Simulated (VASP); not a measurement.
# CdAu (P-6m2) in VASP: notebook

The runs below take CdAu through single point, with PBEsol.

All numbers are computed with VASP 6.6.1; they aren't measurements. Logs are shortened: lines on timing, memory, paths and dates and some standing lists are left out, and cuts for length are marked.

## 1. The cell of the first run

It takes space group P-6m2 (No. 187, hexagonal). Conventional cell: a = 2.859 Å, b = 2.859 Å, c = 4.615 Å, α = 90.00°, β = 90.00°, γ = 120.00°. Cd (site symmetry -6m2) has 6 Au at 2.84 Å and 6 Cd at 2.86 Å within 3.7 Å. Within 3.7 Å of Au (site symmetry -6m2) lie 6 Cd at 2.84 Å and 6 Au at 2.86 Å.

## 2. Single point, PBEsol (16.33 Å³/atom)

INCAR

```
SYSTEM = CdAu
PREC = Accurate
ENCUT = 520
EDIFF = 1E-6
ISMEAR = 0
SIGMA = 0.15
LREAL = .False.
LASPH = .True.
NELM = 60
ALGO = Fast
ISIF = 2
LWAVE = .False.
LCHARG = .False.
GGA = PS
NBANDS = 18
```

KPOINTS

```
regular mesh
0
Gamma
  18 18 12
  0 0 0
```

POSCAR

```
CdAu
1.0
    2.8586318976      0.0000000000      0.0000000000
   -1.4293159488      2.4756478434      0.0000000000
    0.0000000000      0.0000000000      4.6146894723
Cd Au
1 1
Direct
    0.0000000000      0.0000000000      0.0000000000
    0.3333333333      0.6666666667      0.5000000000
```

Potentials or basis: VASP PAW PBE potentials, release 64 (Cd, Au).

Started as:

```sh
$ cat potpaw_PBE.64/Cd/POTCAR potpaw_PBE.64/Au/POTCAR > POTCAR
$ mpirun -np 1 vasp_std > vasp.out
```

OUTCAR:

```text
SYSTEM = CdAu
   PREC = Accurate
   ENCUT = 520
   EDIFF = 1E-6
   ISMEAR = 0
   LREAL = .False.
   LASPH = .True.
   NELM = 60
   ISIF = 2
   GGA = PS

 ion  position               nearest neighbor table
   1  0.000  0.000  0.000-   2 2.84   2 2.84   2 2.84   2 2.84   2 2.84   2 2.84
   2  0.333  0.667  0.500-   1 2.84   1 2.84   1 2.84   1 2.84   1 2.84   1 2.84

  LATTYP: Found a hexagonal cell.
 ALAT       =     2.8586318976
 C/A-ratio  =     1.6143000000

  Lattice vectors:

 A1 = (   2.8586318976,   0.0000000000,   0.0000000000)
 A2 = (  -1.4293159488,   2.4756478434,   0.0000000000)
 A3 = (   0.0000000000,   0.0000000000,   4.6146894723)

Analysis of symmetry for initial positions (statically):
=====================================================================
 Subroutine PRICEL returns:
 Original cell was already a primitive cell.

 Routine SETGRP: Setting up the symmetry group for a
 hexagonal supercell.

 Subroutine GETGRP returns: Found 12 space group operations
 (whereof 12 operations were pure point group operations)
 out of a pool of 24 trial point group operations.

The static configuration has the point symmetry D_3h.

Analysis of symmetry for dynamics (positions and initial velocities):
=====================================================================
 Subroutine PRICEL returns:
 Original cell was already a primitive cell.

 Routine SETGRP: Setting up the symmetry group for a
 hexagonal supercell.

 Subroutine GETGRP returns: Found 12 space group operations
 (whereof 12 operations were pure point group operations)
 out of a pool of 24 trial point group operations.

The dynamic configuration has the point symmetry D_3h.

 Subroutine INISYM returns: Found 12 space group operations
 (whereof 12 operations are pure point group operations),
 and found     1 'primitive' translations

----------------------------------------------------------------------------------------

                                     Primitive cell

  volume of cell :      32.6580

  direct lattice vectors                    reciprocal lattice vectors
     2.858631898  0.000000000  0.000000000     0.349817688  0.201967336  0.000000000
    -1.429315949  2.475647843  0.000000000     0.000000000  0.403934672  0.000000000
     0.000000000  0.000000000  4.614689472     0.000000000  0.000000000  0.216699305

  length of vectors
     2.858631898  2.858631898  4.614689472     0.403934672  0.403934672  0.216699305

  position of ions in fractional coordinates (direct lattice)
     0.000000000  0.000000000  0.000000000
     0.333333333  0.666666667  0.500000000

  ion indices of the primitive-cell ions
   primitive index   ion index
                 1           1
                 2           2

----------------------------------------------------------------------------------------

 KPOINTS: regular mesh

Automatic generation of k-mesh.
 Grid dimensions read from file:
 generate k-points for:   18   18   12

 Generating k-lattice:

  Cartesian coordinates                     Fractional coordinates (reciprocal lattice)
     0.019434316  0.011220408  0.000000000     0.055555556  0.000000000  0.000000000
     0.000000000  0.022440815  0.000000000     0.000000000  0.055555556  0.000000000
     0.000000000  0.000000000  0.018058275     0.000000000  0.000000000  0.083333333

  Length of vectors
     0.022440815  0.022440815  0.018058275

  Shift w.r.t. Gamma in fractional coordinates (k-lattice)
     0.000000000  0.000000000  0.000000000

 Subroutine IBZKPT returns following result:
 ===========================================

 Found    259 irreducible k-points:

 Following reciprocal coordinates:
            Coordinates               Weight
  0.000000  0.000000  0.000000      1.000000
  0.055556  0.000000  0.000000      6.000000
  0.111111  0.000000  0.000000      6.000000
  0.166667 -0.000000  0.000000      6.000000
  0.222222 -0.000000  0.000000      6.000000
  0.277778  0.000000  0.000000      6.000000
[... 16 lines left out ...]
  0.333333  0.111111  0.000000     12.000000
  0.388889  0.111111  0.000000     12.000000
 [... further k-points ...]
   k-points           NKPTS =    259   k-points in BZ     NKDIM =    259   number of bands    NBANDS=     18
   number of dos      NEDOS =    301   number of ions     NIONS =      2
   total plane-waves  NPLWV =  20736
   dimension x,y,z NGX =    24 NGY =   24 NGZ =   36
   dimension x,y,z NGXF=    48 NGYF=   48 NGZF=   72
   ions per type =               1   1
   NGX,Y,Z   is equivalent  to a cutoff of  13.96, 13.96, 12.97 a.u.
   NGXF,Y,Z  is equivalent  to a cutoff of  27.91, 27.91, 25.94 a.u.
 SYSTEM =  CdAu
   PREC   = accura    normal or accurate (medium, high low for compatibility)
   ISTART =      0    job   : 0-new  1-cont  2-samecut
   ICHARG =      2    charge: 1-file 2-atom 10-const
   ISPIN  =      1    spin polarized calculation?
   LNONCOLLINEAR =      F non collinear calculations
   LSORBIT =      F    spin-orbit coupling
   LASPH  =      T    aspherical Exc in radial PAW
   ENCUT  =  520.0 eV  38.22 Ry    6.18 a.u.   5.32  5.32  8.58*2*pi/ulx,y,z
   NELM   =     60;   NELMIN=  2; NELMDL= -5     # of ELM steps
   EDIFF  = 0.1E-05   stopping-criterion for ELM
   LREAL  =      F    real-space projection
   EDIFFG = 0.1E-04   stopping-criterion for IOM
   NSW    =      0    number of steps for IOM
   IBRION =     -1    ionic relax: 0-MD 1-quasi-New 2-CG
   NFREE  =      0    steps in history (QN), initial steepest desc. (CG)
   ISIF   =      2    stress and relaxation
   ISYM   =      2    0-nonsym 1-usesym 2-fastsym
   POTIM  = 0.5000    time-step for ionic-motion
   TEBEG  =    0.0;   TEEND  =   0.0 temperature during run
   PSTRESS=    0.0 pullay stress
   NELECT =      23.0000    total number of electrons
   NUPDOWN=      -1.0000    fix difference up-down
   EMIN   =  10.00;   EMAX   =-10.00  energy-range for DOS
   EFERMI =   0.00;   METHOD = LEGACY
   ISMEAR =     0;   SIGMA  =   0.15  broadening in eV -4-tet -1-fermi 0-gaus
   EFERMI_NEDOS =   21; number of points for ismear=-14 and -15
   IALGO  =     68    algorithm
   IMIX   =      4    mixing-type and parameters
     AMIX     =   0.40;   BMIX     =  1.00
     AMIX_MAG =   1.60;   BMIX_MAG =  1.00
  volume/ion in A,a.u.               =      16.33       110.19
  Fermi-wavevector in a.u.,A,eV,Ry     =   1.456535  2.752452 28.864680  2.121494
  Thomas-Fermi vector in A             =   2.573442
   LORBIT       =      0    0 simple, 1 ext, 2 COOP (PROOUT), +10 PAW based schemes
   GGA     = PS    functional components
   LHFCALC =     F    Hartree Fock is set to
   AEXX    =    0.0000 exact exchange contribution
   IVDW    =     0    specifies the selected vdW correction
   LEPSILON=     F    determine dielectric tensor
   LRPA    =     F    only Hartree local field effects (RPA)
 non-spin polarized calculation
 RMM-DIIS sequential band-by-band and
 Gauss-broadening in eV      SIGMA  =   0.15
  energy-cutoff  :      520.00
  volume of cell :       32.66
 maximum number of plane-waves:       899
 NGX is ok and might be reduce to    24
   NGX = 11   NGY = 11   NGZ = 17

 number of electron      22.9999992 magnetization

 Free energy of the ion-electron system (eV)
  ---------------------------------------------------
  ext. energy  EPLUGINS =         0.00000000
  ---------------------------------------------------
  free energy    TOTEN  =        -5.15463630 eV

  energy without entropy =       -5.14821159  energy(sigma->0) =       -5.15142395

 E-fermi :   7.6685     XC(G=0): -12.9644

 val. band max:        7.6424682092   @ k =   0.5000   0.0000   0.0833
 cond. band min:       7.6707820628   @ k =   0.3889   0.2222   0.3333
 fundamental gap:      0.0283138535
 Fermi energy:         7.6684540859

 k-point     1 :       0.0000    0.0000    0.0000
  band No.  band energies     occupation
      1      -3.2732      2.00000
      2      -2.7731      2.00000
      3      -1.9751      2.00000
      4      -1.9751      2.00000
      5      -1.1777      2.00000
      6      -1.1777      2.00000
[... 10 lines left out ...]
     17      24.1414      0.00000
     18      24.2568      0.00000

 k-point     2 :       0.0556    0.0000    0.0000
  band No.  band energies     occupation
      1      -3.1808      2.00000
      2      -2.7353      2.00000
      3      -1.9953      2.00000
      4      -1.9384      2.00000
      5      -1.2210      2.00000
      6      -1.1882      2.00000
[... 10 lines left out ...]
     17      24.0640      0.00000
     18      24.7447      0.00000

 k-point     3 :       0.1111    0.0000    0.0000
  band No.  band energies     occupation
      1      -2.9170      2.00000
      2      -2.6345      2.00000
      3      -2.0357      2.00000
      4      -1.8315      2.00000
      5      -1.3435      2.00000
      6      -1.2185      2.00000
[... 10 lines left out ...]
     17      24.3021      0.00000
     18      25.1774      0.00000

 k-point     4 :       0.1667   -0.0000    0.0000
  band No.  band energies     occupation
      1      -2.5815      2.00000
      2      -2.5042      2.00000
      3      -1.9816      2.00000
      4      -1.6640      2.00000
      5      -1.5250      2.00000
      6      -1.2646      2.00000
[... 10 lines left out ...]
     17      23.8894      0.00000
     18      24.5814      0.00000

 k-point     5 :       0.2222   -0.0000    0.0000
  band No.  band energies     occupation
      1      -2.5705      2.00000
      2      -2.2530      2.00000
      3      -1.7378      2.00000
      4      -1.5616      2.00000
      5      -1.4520      2.00000
      6      -1.3207      2.00000
[... 10 lines left out ...]
     17      22.7071      0.00000
     18      24.2621      0.00000

 k-point     6 :       0.2778    0.0000    0.0000
  band No.  band energies     occupation
      1      -2.6826      2.00000
      2      -2.0540      2.00000
      3      -1.9533      2.00000
      4      -1.3798      2.00000
      5      -1.2178      2.00000
      6      -0.8591      2.00000
[... 10 lines left out ...]
     17      21.6608      0.00000
     18      23.0253      0.00000

 k-point     7 :       0.3333    0.0000    0.0000
  band No.  band energies     occupation
      1      -2.8095      2.00000
      2      -2.1461      2.00000
      3      -1.8950      2.00000
      4      -1.4349      2.00000
      5      -0.9888      2.00000
      6      -0.1033      2.00000
[... 10 lines left out ...]
     17      19.8826      0.00000
     18      23.0516      0.00000

 k-point     8 :       0.3889    0.0000    0.0000
  band No.  band energies     occupation
      1      -2.9169      2.00000
      2      -2.2970      2.00000
      3      -1.7807      2.00000
      4      -1.4794      2.00000
      5      -0.7950      2.00000
      6       0.4375      2.00000
[... 10 lines left out ...]
     17      18.7003      0.00000
     18      22.4484      0.00000
[... 229 lines left out ...]
     17      24.0398      0.00000
     18      24.5287      0.00000

 k-point    20 :       0.1667    0.1111    0.0000
  band No.  band energies     occupation
      1      -2.3909      2.00000
      2      -2.2130      2.00000
      3      -1.8740      2.00000
      4      -1.7904      2.00000
      5      -1.3760      2.00000
      6      -0.9836      2.00000
[... 10 lines left out ...]
     17      23.7811      0.00000
     18      23.9463      0.00000

 k-point    21 :       0.2222    0.1111    0.0000
  band No.  band energies     occupation
      1      -2.5171      2.00000
      2      -2.0444      2.00000
      3      -1.9770      2.00000
      4      -1.5422      2.00000
      5      -1.4485      2.00000
      6      -0.3533      2.00000
[... 10 lines left out ...]
     17      21.7830      0.00000
     18      23.0762      0.00000

 k-point    22 :       0.2778    0.1111    0.0000
  band No.  band energies     occupation
      1      -2.6477      2.00000
      2      -2.1458      2.00000
      3      -1.8857      2.00000
      4      -1.5147      2.00000
      5      -1.2743      2.00000
      6       0.3525      2.00000
[... 10 lines left out ...]
     17      19.9968      0.00000
     18      22.3086      0.00000

 k-point    23 :       0.3333    0.1111    0.0000
  band No.  band energies     occupation
      1      -2.7545      2.00000
      2      -2.2789      2.00000
      3      -1.7641      2.00000
      4      -1.5671      2.00000
      5      -1.0694      2.00000
      6       0.8272      2.00000
[... 10 lines left out ...]
     17      18.8324      0.00000
     18      21.7550      0.00000

 k-point    24 :       0.3889    0.1111    0.0000
  band No.  band energies     occupation
      1      -2.8237      2.00000
      2      -2.3638      2.00000
      3      -1.6902      2.00000
      4      -1.6006      2.00000
      5      -0.9363      2.00000
      6       0.9386      2.00000
[... 10 lines left out ...]
     17      17.8465      0.00000
     18      21.4268      0.00000

 [... further k-points ...]

------------------------ aborting loop because EDIFF is reached ----------------------------------------

  FORCE on cell =-STRESS in cart. coord.  units (eV):
  Direction    XX          YY          ZZ          XY          YZ          ZX
  --------------------------------------------------------------------------------------
  -------------------------------------------------------------------------------------
  Total        3.8222780      3.8222780      3.1979347      0.0000000     -0.0000000      0.0000000
  in kB      187.5181318    187.5181318    156.8883105      0.0000000     -0.0000000      0.0000000
  external PRESSURE =     177.3081914 kB  Pullay stress =       0.0000000 kB

 VOLUME and BASIS-vectors are now :
 -----------------------------------------------------------------------------
  energy-cutoff  :      520.00
  volume of cell :       32.66
      direct lattice vectors                 reciprocal lattice vectors
     2.858631898  0.000000000  0.000000000     0.349817688  0.201967336  0.000000000
    -1.429315949  2.475647843  0.000000000     0.000000000  0.403934672  0.000000000
     0.000000000  0.000000000  4.614689472     0.000000000  0.000000000  0.216699305

 POSITION                                       TOTAL-FORCE (eV/Angst)
 -----------------------------------------------------------------------------------
      0.00000      0.00000      0.00000         0.000000      0.000000      0.000000
     -0.00000      1.65043      2.30734         0.000000      0.000000      0.000000
 -----------------------------------------------------------------------------------
    total drift:                                0.000000     -0.000000     -0.000000

  FREE ENERGIE OF THE ION-ELECTRON SYSTEM (eV)
  ---------------------------------------------------
  free  energy   TOTEN  =        -5.1546363043 eV

  energy  without entropy=       -5.1482115912  energy(sigma->0) =       -5.15142395
```

It took 53 s on 1 thread of Intel Xeon 6975P-C (Granite Rapids), shared host; peak memory 0.27 GiB.

What came out:

```
Free energy            : -5.1546 eV
Pressure               : 17.7 GPa
Band gap on the k mesh : zero (an odd number of electrons rules out a gap without spin polarisation)
```

Caveat: the cell stands under pressure; the PAW data sets were made with another functional, which shifts forces and pressure a little; spin-orbit coupling is left out, which moves the levels of the heavy elements.

## 3. Single point, PBEsol (16.33 Å³/atom)

INCAR

```
PREC = Accurate
ENCUT = 520
EDIFF = 1E-6
ISMEAR = 0
SIGMA = 0.15
LREAL = F
LASPH = T
NELM = 80
ALGO = Fast
ISIF = 2
LWAVE = F
LCHARG = F
GGA = PS
NBANDS = 18
```

KPOINTS

```
Automatic mesh
0
Gamma
  18 18 12
```

POSCAR

```
CdAu
1.0
    2.9170429405      0.0000000000      0.0000000000
   -1.4585214702      2.5262332904      0.0000000000
    0.0000000000      0.0000000000      4.4317301542
Cd Au
1 1
Direct
    0.0000000000      0.0000000000      0.0000000000
    0.3333333333      0.6666666667      0.5000000000
```

Potentials or basis: VASP PAW PBE potentials, release 64 (Cd, Au).

Started as:

```sh
$ cat potpaw_PBE.64/Cd/POTCAR potpaw_PBE.64/Au/POTCAR > POTCAR
$ mpirun -np 1 vasp_std > vasp.out
```

Wall time 53 s (1 thread of Intel Xeon 6975P-C (Granite Rapids), shared host); peak memory 0.28 GiB.

It converged, with:

```yaml
Free_energy: -5.1472 eV
Pressure: 18.8 GPa
Band_gap_on_the_k_mesh: zero (an odd number of electrons rules out a gap without spin polarisation)
```

Stress tensor (GPa, compression positive):
```
17.31  0.00  0.00
 0.00 17.31  0.00
 0.00  0.00 21.74
```

Levels at points of the mesh, in eV from the Fermi level:
```tsv
k point	band 9	band 10	band 11	band 12	band 13	band 14	band 15	band 16
(0.00, 0.00, 0.00)	-5.02	-3.68	-3.68	-1.89	2.42	13.58	15.56	15.56
(0.50, 0.00, 0.00)	-3.80	-2.57	-2.50	-0.14	5.32	5.76	7.40	7.97
(0.00, 0.00, 0.50)	-4.85	-4.85	-3.72	-3.72	10.52	12.05	13.68	14.50
(0.50, 0.00, 0.50)	-4.01	-2.57	-1.90	-0.87	2.20	2.55	11.49	11.82
```

Caveat: the cell stands under pressure; the PAW data sets were made with another functional, which shifts forces and pressure a little; spin-orbit coupling is left out, which moves the levels of the heavy elements.

The gap in the log of VASP goes by the Fermi energy; the results here count the filled bands.